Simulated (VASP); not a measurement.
# TiHg in VASP: a series of runs

The runs below take TiHg through single point, with r2SCAN.

Program: VASP 6.6.1. These are calculated values, not measurements. Logs are shortened: lines on timing, memory, paths and dates and some standing lists are left out, and cuts for length are marked.

## Step 1: The cell of the first run

Symmetry: Pmmm, No. 47, orthorhombic system. The conventional cell has a = 2.925 Å, b = 3.000 Å, c = 4.129 Å, α = 90.00°, β = 90.00°, γ = 90.00°. Ti (site symmetry mmm) has 4 Ti at 2.93 to 3.00 Å and 8 Hg at 2.94 Å within 3.9 Å. Hg (site symmetry mmm) has 4 Hg at 2.93 to 3.00 Å and 8 Ti at 2.94 Å within 3.9 Å.

## Step 2: Single point, r2SCAN (uniaxial strain along a: -2.0 %)

File POSCAR:

```
TiHg
1.0
    2.9252073786      0.0000000000      0.0000000000
    0.0000000000      2.9998300158      0.0000000000
    0.0000000000      0.0000000000      4.1291656597
Ti Hg
1 1
Direct
    0.5000000000      0.5000000000      0.5000000000
    0.0000000000      0.0000000000      0.0000000000
```

File INCAR.step1:

```
PREC     = Accurate       # precision mode
ENCUT    = 520            # plane-wave cutoff, eV
ISMEAR   = 0              # smearing method
SIGMA    = 0.1            # smearing width, eV
LREAL    = F              # projectors in reciprocal space
LASPH    = T              # aspherical terms in the spheres
NELM     = 100            # most SCF steps
NBANDS   = 19             # bands
GGA      = PE             # functional
ALGO     = Normal         # electronic algorithm
EDIFF    = 1E-4           # SCF threshold, eV
LWAVE    = T              # write WAVECAR
LCHARG   = F              # write CHGCAR
```

File INCAR.step2:

```
PREC     = Accurate       # precision mode
ENCUT    = 520            # plane-wave cutoff, eV
EDIFF    = 1E-6           # SCF threshold, eV
ISMEAR   = 0              # smearing method
SIGMA    = 0.1            # smearing width, eV
LREAL    = F              # projectors in reciprocal space
LASPH    = T              # aspherical terms in the spheres
NELM     = 100            # most SCF steps
ALGO     = Normal         # electronic algorithm
ISIF     = 2              # what is computed and relaxed
LWAVE    = F              # write WAVECAR
LCHARG   = F              # write CHGCAR
METAGGA  = R2SCAN         # meta-GGA
LMIXTAU  = T            
NBANDS   = 19             # bands
ISTART   = 1
```

File KPOINTS:

```
Automatic mesh
0
Gamma
  14 14 10
```

Potentials or basis: VASP PAW PBE potentials, release 64 (Ti_sv, Hg).

Launch:

```sh
> cat potpaw_PBE.64/Ti_sv/POTCAR potpaw_PBE.64/Hg/POTCAR > POTCAR
> cp INCAR.step1 INCAR
> mpirun -np 1 vasp_std > vasp.out
> cp INCAR.step2 INCAR
> mpirun -np 1 vasp_std > vasp.out
```

OUTCAR:

```text
PREC = Accurate
   ENCUT = 520
   EDIFF = 1E-6
   ISMEAR = 0
   LREAL = F
   LASPH = T
   NELM = 100
   ISIF = 2
   METAGGA = R2SCAN
   ISTART = 1

 ion  position               nearest neighbor table
   1  0.500  0.500  0.500-   2 2.94   2 2.94   2 2.94   2 2.94   2 2.94   2 2.94   2 2.94   2 2.94

   2  0.000  0.000  0.000-   1 2.94   1 2.94   1 2.94   1 2.94   1 2.94   1 2.94   1 2.94   1 2.94

  LATTYP: Found a simple orthorhombic cell.
 ALAT       =     2.9252073786
 B/A-ratio  =     1.0255102041
 C/A-ratio  =     1.4115804882

  Lattice vectors:

 A1 = (   2.9252073786,   0.0000000000,   0.0000000000)
 A2 = (   0.0000000000,   2.9998300158,   0.0000000000)
 A3 = (   0.0000000000,   0.0000000000,   4.1291656597)

Analysis of symmetry for initial positions (statically):
=====================================================================
 Subroutine PRICEL returns:
 Original cell was already a primitive cell.

 Routine SETGRP: Setting up the symmetry group for a
 simple orthorhombic supercell.

 Subroutine GETGRP returns: Found  8 space group operations
 (whereof  8 operations were pure point group operations)
 out of a pool of  8 trial point group operations.

The static configuration has the point symmetry D_2h.

Analysis of symmetry for dynamics (positions and initial velocities):
=====================================================================
 Subroutine PRICEL returns:
 Original cell was already a primitive cell.

 Routine SETGRP: Setting up the symmetry group for a
 simple orthorhombic supercell.

 Subroutine GETGRP returns: Found  8 space group operations
 (whereof  8 operations were pure point group operations)
 out of a pool of  8 trial point group operations.

The dynamic configuration has the point symmetry D_2h.

 Subroutine INISYM returns: Found  8 space group operations
 (whereof  8 operations are pure point group operations),
 and found     1 'primitive' translations

----------------------------------------------------------------------------------------

                                     Primitive cell

  volume of cell :      36.2339

  direct lattice vectors                    reciprocal lattice vectors
     2.925207379  0.000000000  0.000000000     0.341856105  0.000000000  0.000000000
     0.000000000  2.999830016  0.000000000     0.000000000  0.333352222  0.000000000
     0.000000000  0.000000000  4.129165660     0.000000000  0.000000000  0.242179676

  length of vectors
     2.925207379  2.999830016  4.129165660     0.341856105  0.333352222  0.242179676

  position of ions in fractional coordinates (direct lattice)
     0.500000000  0.500000000  0.500000000
     0.000000000  0.000000000  0.000000000

  ion indices of the primitive-cell ions
   primitive index   ion index
                 1           1
                 2           2

----------------------------------------------------------------------------------------

 KPOINTS: Automatic mesh

Automatic generation of k-mesh.
 Grid dimensions read from file:
 generate k-points for:   14   14   10

 Generating k-lattice:

  Cartesian coordinates                     Fractional coordinates (reciprocal lattice)
     0.024418293  0.000000000  0.000000000     0.071428571  0.000000000  0.000000000
     0.000000000  0.023810873  0.000000000     0.000000000  0.071428571  0.000000000
     0.000000000  0.000000000  0.024217968     0.000000000  0.000000000  0.100000000

  Length of vectors
     0.024418293  0.023810873  0.024217968

  Shift w.r.t. Gamma in fractional coordinates (k-lattice)
     0.000000000  0.000000000  0.000000000

 Subroutine IBZKPT returns following result:
 ===========================================

 Found    384 irreducible k-points:

 Following reciprocal coordinates:
            Coordinates               Weight
  0.000000  0.000000  0.000000      1.000000
  0.071429  0.000000  0.000000      2.000000
  0.142857  0.000000  0.000000      2.000000
  0.214286  0.000000  0.000000      2.000000
  0.285714  0.000000  0.000000      2.000000
  0.357143  0.000000  0.000000      2.000000
[... 16 lines left out ...]
  0.428571  0.142857  0.000000      4.000000
  0.500000  0.142857  0.000000      2.000000
 [... further k-points ...]
   k-points           NKPTS =    384   k-points in BZ     NKDIM =    384   number of bands    NBANDS=     19
   number of dos      NEDOS =    301   number of ions     NIONS =      2
   total plane-waves  NPLWV =  18432
   dimension x,y,z NGX =    24 NGY =   24 NGZ =   32
   dimension x,y,z NGXF=    48 NGYF=   48 NGZF=   64
   ions per type =               1   1
   NGX,Y,Z   is equivalent  to a cutoff of  13.64, 13.30, 12.88 a.u.
   NGXF,Y,Z  is equivalent  to a cutoff of  27.28, 26.60, 25.77 a.u.
 SYSTEM =  unknown system
   PREC   = accura    normal or accurate (medium, high low for compatibility)
   ISTART =      1    job   : 0-new  1-cont  2-samecut
   ICHARG =      0    charge: 1-file 2-atom 10-const
   ISPIN  =      1    spin polarized calculation?
   LNONCOLLINEAR =      F non collinear calculations
   LSORBIT =      F    spin-orbit coupling
   LASPH  =      T    aspherical Exc in radial PAW
   ENCUT  =  520.0 eV  38.22 Ry    6.18 a.u.   5.44  5.58  7.68*2*pi/ulx,y,z
   NELM   =    100;   NELMIN=  2; NELMDL=  0     # of ELM steps
   EDIFF  = 0.1E-05   stopping-criterion for ELM
   LREAL  =      F    real-space projection
   EDIFFG = 0.1E-04   stopping-criterion for IOM
   NSW    =      0    number of steps for IOM
   IBRION =     -1    ionic relax: 0-MD 1-quasi-New 2-CG
   NFREE  =      0    steps in history (QN), initial steepest desc. (CG)
   ISIF   =      2    stress and relaxation
   ISYM   =      2    0-nonsym 1-usesym 2-fastsym
   POTIM  = 0.5000    time-step for ionic-motion
   TEBEG  =    0.0;   TEEND  =   0.0 temperature during run
   PSTRESS=    0.0 pullay stress
   NELECT =      24.0000    total number of electrons
   NUPDOWN=      -1.0000    fix difference up-down
   EMIN   =  10.00;   EMAX   =-10.00  energy-range for DOS
   EFERMI =   0.00;   METHOD = LEGACY
   ISMEAR =     0;   SIGMA  =   0.10  broadening in eV -4-tet -1-fermi 0-gaus
   EFERMI_NEDOS =   21; number of points for ismear=-14 and -15
   IALGO  =     38    algorithm
   IMIX   =      4    mixing-type and parameters
     AMIX     =   0.40;   BMIX     =  1.00
     AMIX_MAG =   1.60;   BMIX_MAG =  1.00
  volume/ion in A,a.u.               =      18.12       122.26
  Fermi-wavevector in a.u.,A,eV,Ry     =   1.427053  2.696739 27.707988  2.036480
  Thomas-Fermi vector in A             =   2.547264
   LORBIT       =      0    0 simple, 1 ext, 2 COOP (PROOUT), +10 PAW based schemes
   METAGGA = R2SCAN    functional components
   LHFCALC =     F    Hartree Fock is set to
   AEXX    =    0.0000 exact exchange contribution
   IVDW    =     0    specifies the selected vdW correction
   LEPSILON=     F    determine dielectric tensor
   LRPA    =     F    only Hartree local field effects (RPA)
 non-spin polarized calculation
 Gauss-broadening in eV      SIGMA  =   0.10
  energy-cutoff  :      520.00
  volume of cell :       36.23
 maximum number of plane-waves:      1007
 NGX is ok and might be reduce to    24
   NGX = 11   NGY = 11   NGZ = 15

 number of electron      23.9999999 magnetization

 Free energy of the ion-electron system (eV)
  ---------------------------------------------------
  ext. energy  EPLUGINS =         0.00000000
  ---------------------------------------------------
  free energy    TOTEN  =       -62.40604244 eV

  energy without entropy =      -62.39529580  energy(sigma->0) =      -62.40066912

 E-fermi :   6.5263     XC(G=0): -12.7995

 val. band max:        6.5249490964   @ k =   0.1429   0.3571   0.0000
 cond. band min:       6.5282279954   @ k =   0.0000   0.2857   0.2000
 fundamental gap:      0.0032788990
 Fermi energy:         6.5263353877

 k-point     1 :       0.0000    0.0000    0.0000
  band No.  band energies     occupation
      1     -52.9230      2.00000
      2     -28.3271      2.00000
      3     -27.9150      2.00000
      4     -27.8433      2.00000
      5      -3.4802      2.00000
      6      -2.6482      2.00000
[... 11 lines left out ...]
     18      15.6216      0.00000
     19      16.5561      0.00000

 k-point     2 :       0.0714    0.0000    0.0000
  band No.  band energies     occupation
      1     -52.9210      2.00000
      2     -28.3253      2.00000
      3     -27.9135      2.00000
      4     -27.8613      2.00000
      5      -3.3546      2.00000
      6      -2.5973      2.00000
[... 11 lines left out ...]
     18      15.8467      0.00000
     19      15.8721      0.00000

 k-point     3 :       0.1429    0.0000    0.0000
  band No.  band energies     occupation
      1     -52.9155      2.00000
      2     -28.3202      2.00000
      3     -27.9117      2.00000
      4     -27.9092      2.00000
      5      -3.0242      2.00000
      6      -2.4113      2.00000
[... 11 lines left out ...]
     18      14.7605      0.00000
     19      16.4811      0.00000

 k-point     4 :       0.2143    0.0000    0.0000
  band No.  band energies     occupation
      1     -52.9075      2.00000
      2     -28.3129      2.00000
      3     -27.9839      2.00000
      4     -27.9031      2.00000
      5      -2.6929      2.00000
      6      -1.9221      2.00000
[... 11 lines left out ...]
     18      14.3330      0.00000
     19      17.4376      0.00000

 k-point     5 :       0.2857    0.0000    0.0000
  band No.  band energies     occupation
      1     -52.8985      2.00000
      2     -28.3047      2.00000
      3     -28.0633      2.00000
      4     -27.8964      2.00000
      5      -2.4915      2.00000
      6      -1.6012      2.00000
[... 11 lines left out ...]
     18      14.2277      0.00000
     19      18.6302      0.00000
[... 334 lines left out ...]
      2     -28.2989      2.00000
      3     -28.0571      2.00000
      4     -27.9483      2.00000
      5      -2.0676      2.00000
      6      -1.5508      2.00000
[... 11 lines left out ...]
     18      14.0105      0.00000
     19      16.1268      0.00000

 k-point    22 :       0.3571    0.1429    0.0000
  band No.  band energies     occupation
      1     -52.8851      2.00000
      2     -28.2914      2.00000
      3     -28.1273      2.00000
      4     -27.9416      2.00000
      5      -1.9537      2.00000
      6      -1.7536      2.00000
[... 11 lines left out ...]
     18      14.2231      0.00000
     19      16.9927      0.00000

 k-point    23 :       0.4286    0.1429    0.0000
  band No.  band energies     occupation
      1     -52.8795      2.00000
      2     -28.2862      2.00000
      3     -28.1755      2.00000
      4     -27.9369      2.00000
      5      -1.8971      2.00000
      6      -1.8672      2.00000
[... 11 lines left out ...]
     18      14.8015      0.00000
     19      17.8964      0.00000

 k-point    24 :       0.5000    0.1429    0.0000
  band No.  band energies     occupation
      1     -52.8776      2.00000
      2     -28.2843      2.00000
      3     -28.1926      2.00000
      4     -27.9352      2.00000
      5      -1.9471      2.00000
      6      -1.8294      2.00000
[... 11 lines left out ...]
     18      15.7366      0.00000
     19      16.8806      0.00000

 [... further k-points ...]

------------------------ aborting loop because EDIFF is reached ----------------------------------------

  FORCE on cell =-STRESS in cart. coord.  units (eV):
  Direction    XX          YY          ZZ          XY          YZ          ZX
  --------------------------------------------------------------------------------------
  -------------------------------------------------------------------------------------
  Total        0.8587194      0.2677050      0.2972617      0.0000000      0.0000000      0.0000000
  in kB       37.9704938     11.8372666     13.1441914      0.0000000      0.0000000      0.0000000
  external PRESSURE =      20.9839839 kB  Pullay stress =       0.0000000 kB

 VOLUME and BASIS-vectors are now :
 -----------------------------------------------------------------------------
  energy-cutoff  :      520.00
  volume of cell :       36.23
      direct lattice vectors                 reciprocal lattice vectors
     2.925207379  0.000000000  0.000000000     0.341856105  0.000000000  0.000000000
     0.000000000  2.999830016  0.000000000     0.000000000  0.333352222  0.000000000
     0.000000000  0.000000000  4.129165660     0.000000000  0.000000000  0.242179676

 POSITION                                       TOTAL-FORCE (eV/Angst)
 -----------------------------------------------------------------------------------
      1.46260      1.49992      2.06458         0.000000      0.000000      0.000000
      0.00000      0.00000      0.00000         0.000000      0.000000      0.000000
 -----------------------------------------------------------------------------------
    total drift:                                0.000000      0.000000     -0.000000

  FREE ENERGIE OF THE ION-ELECTRON SYSTEM (eV)
  ---------------------------------------------------
  free  energy   TOTEN  =       -62.4060424431 eV

  energy  without entropy=      -62.3952958039  energy(sigma->0) =      -62.40066912
```

It took 18 min on 1 thread of Intel Xeon 8259CL, shared host; peak memory 0.38 GiB.

Results:

| Property | Result |
| --- | --- |
| Free energy | -62.4060 eV |
| Pressure | 2.1 GPa |
| Band gap on the k mesh | zero (bands 12 and 13 overlap by 1.27 eV) |

Levels at points of the mesh, in eV from the Fermi level:
| k point | band 10 | band 11 | band 12 | band 13 | band 14 | band 15 |
| --- | --- | --- | --- | --- | --- | --- |
| (0.00, 0.00, 0.00) | -6.87 | -0.63 | -0.38 | 0.73 | 2.09 | 2.21 |
| (0.50, 0.00, 0.00) | -3.83 | -3.37 | -1.24 | -0.33 | 1.44 | 1.92 |
| (0.00, 0.50, 0.00) | -3.96 | -3.79 | -1.27 | -0.48 | 1.69 | 2.05 |
| (0.50, 0.50, 0.00) | -2.04 | 0.29 | 0.41 | 1.16 | 1.27 | 1.68 |
| (0.00, 0.00, 0.50) | -6.86 | -5.09 | -0.87 | 0.72 | 1.34 | 1.58 |
| (0.50, 0.00, 0.50) | -3.53 | -1.84 | -0.86 | -0.25 | 1.88 | 2.14 |
| (0.00, 0.50, 0.50) | -3.89 | -1.98 | -1.11 | -0.46 | 2.08 | 2.08 |
| (0.50, 0.50, 0.50) | -2.13 | -1.76 | -1.71 | 1.61 | 1.79 | 3.43 |

Caveat: the cell differs from its parent crystal (uniaxial strain along a: -2.0 %); the PAW data sets were made with another functional, which shifts forces and pressure a little; spin-orbit coupling is left out, which moves the levels of the heavy elements.

(Continued in part 2 of 2.)
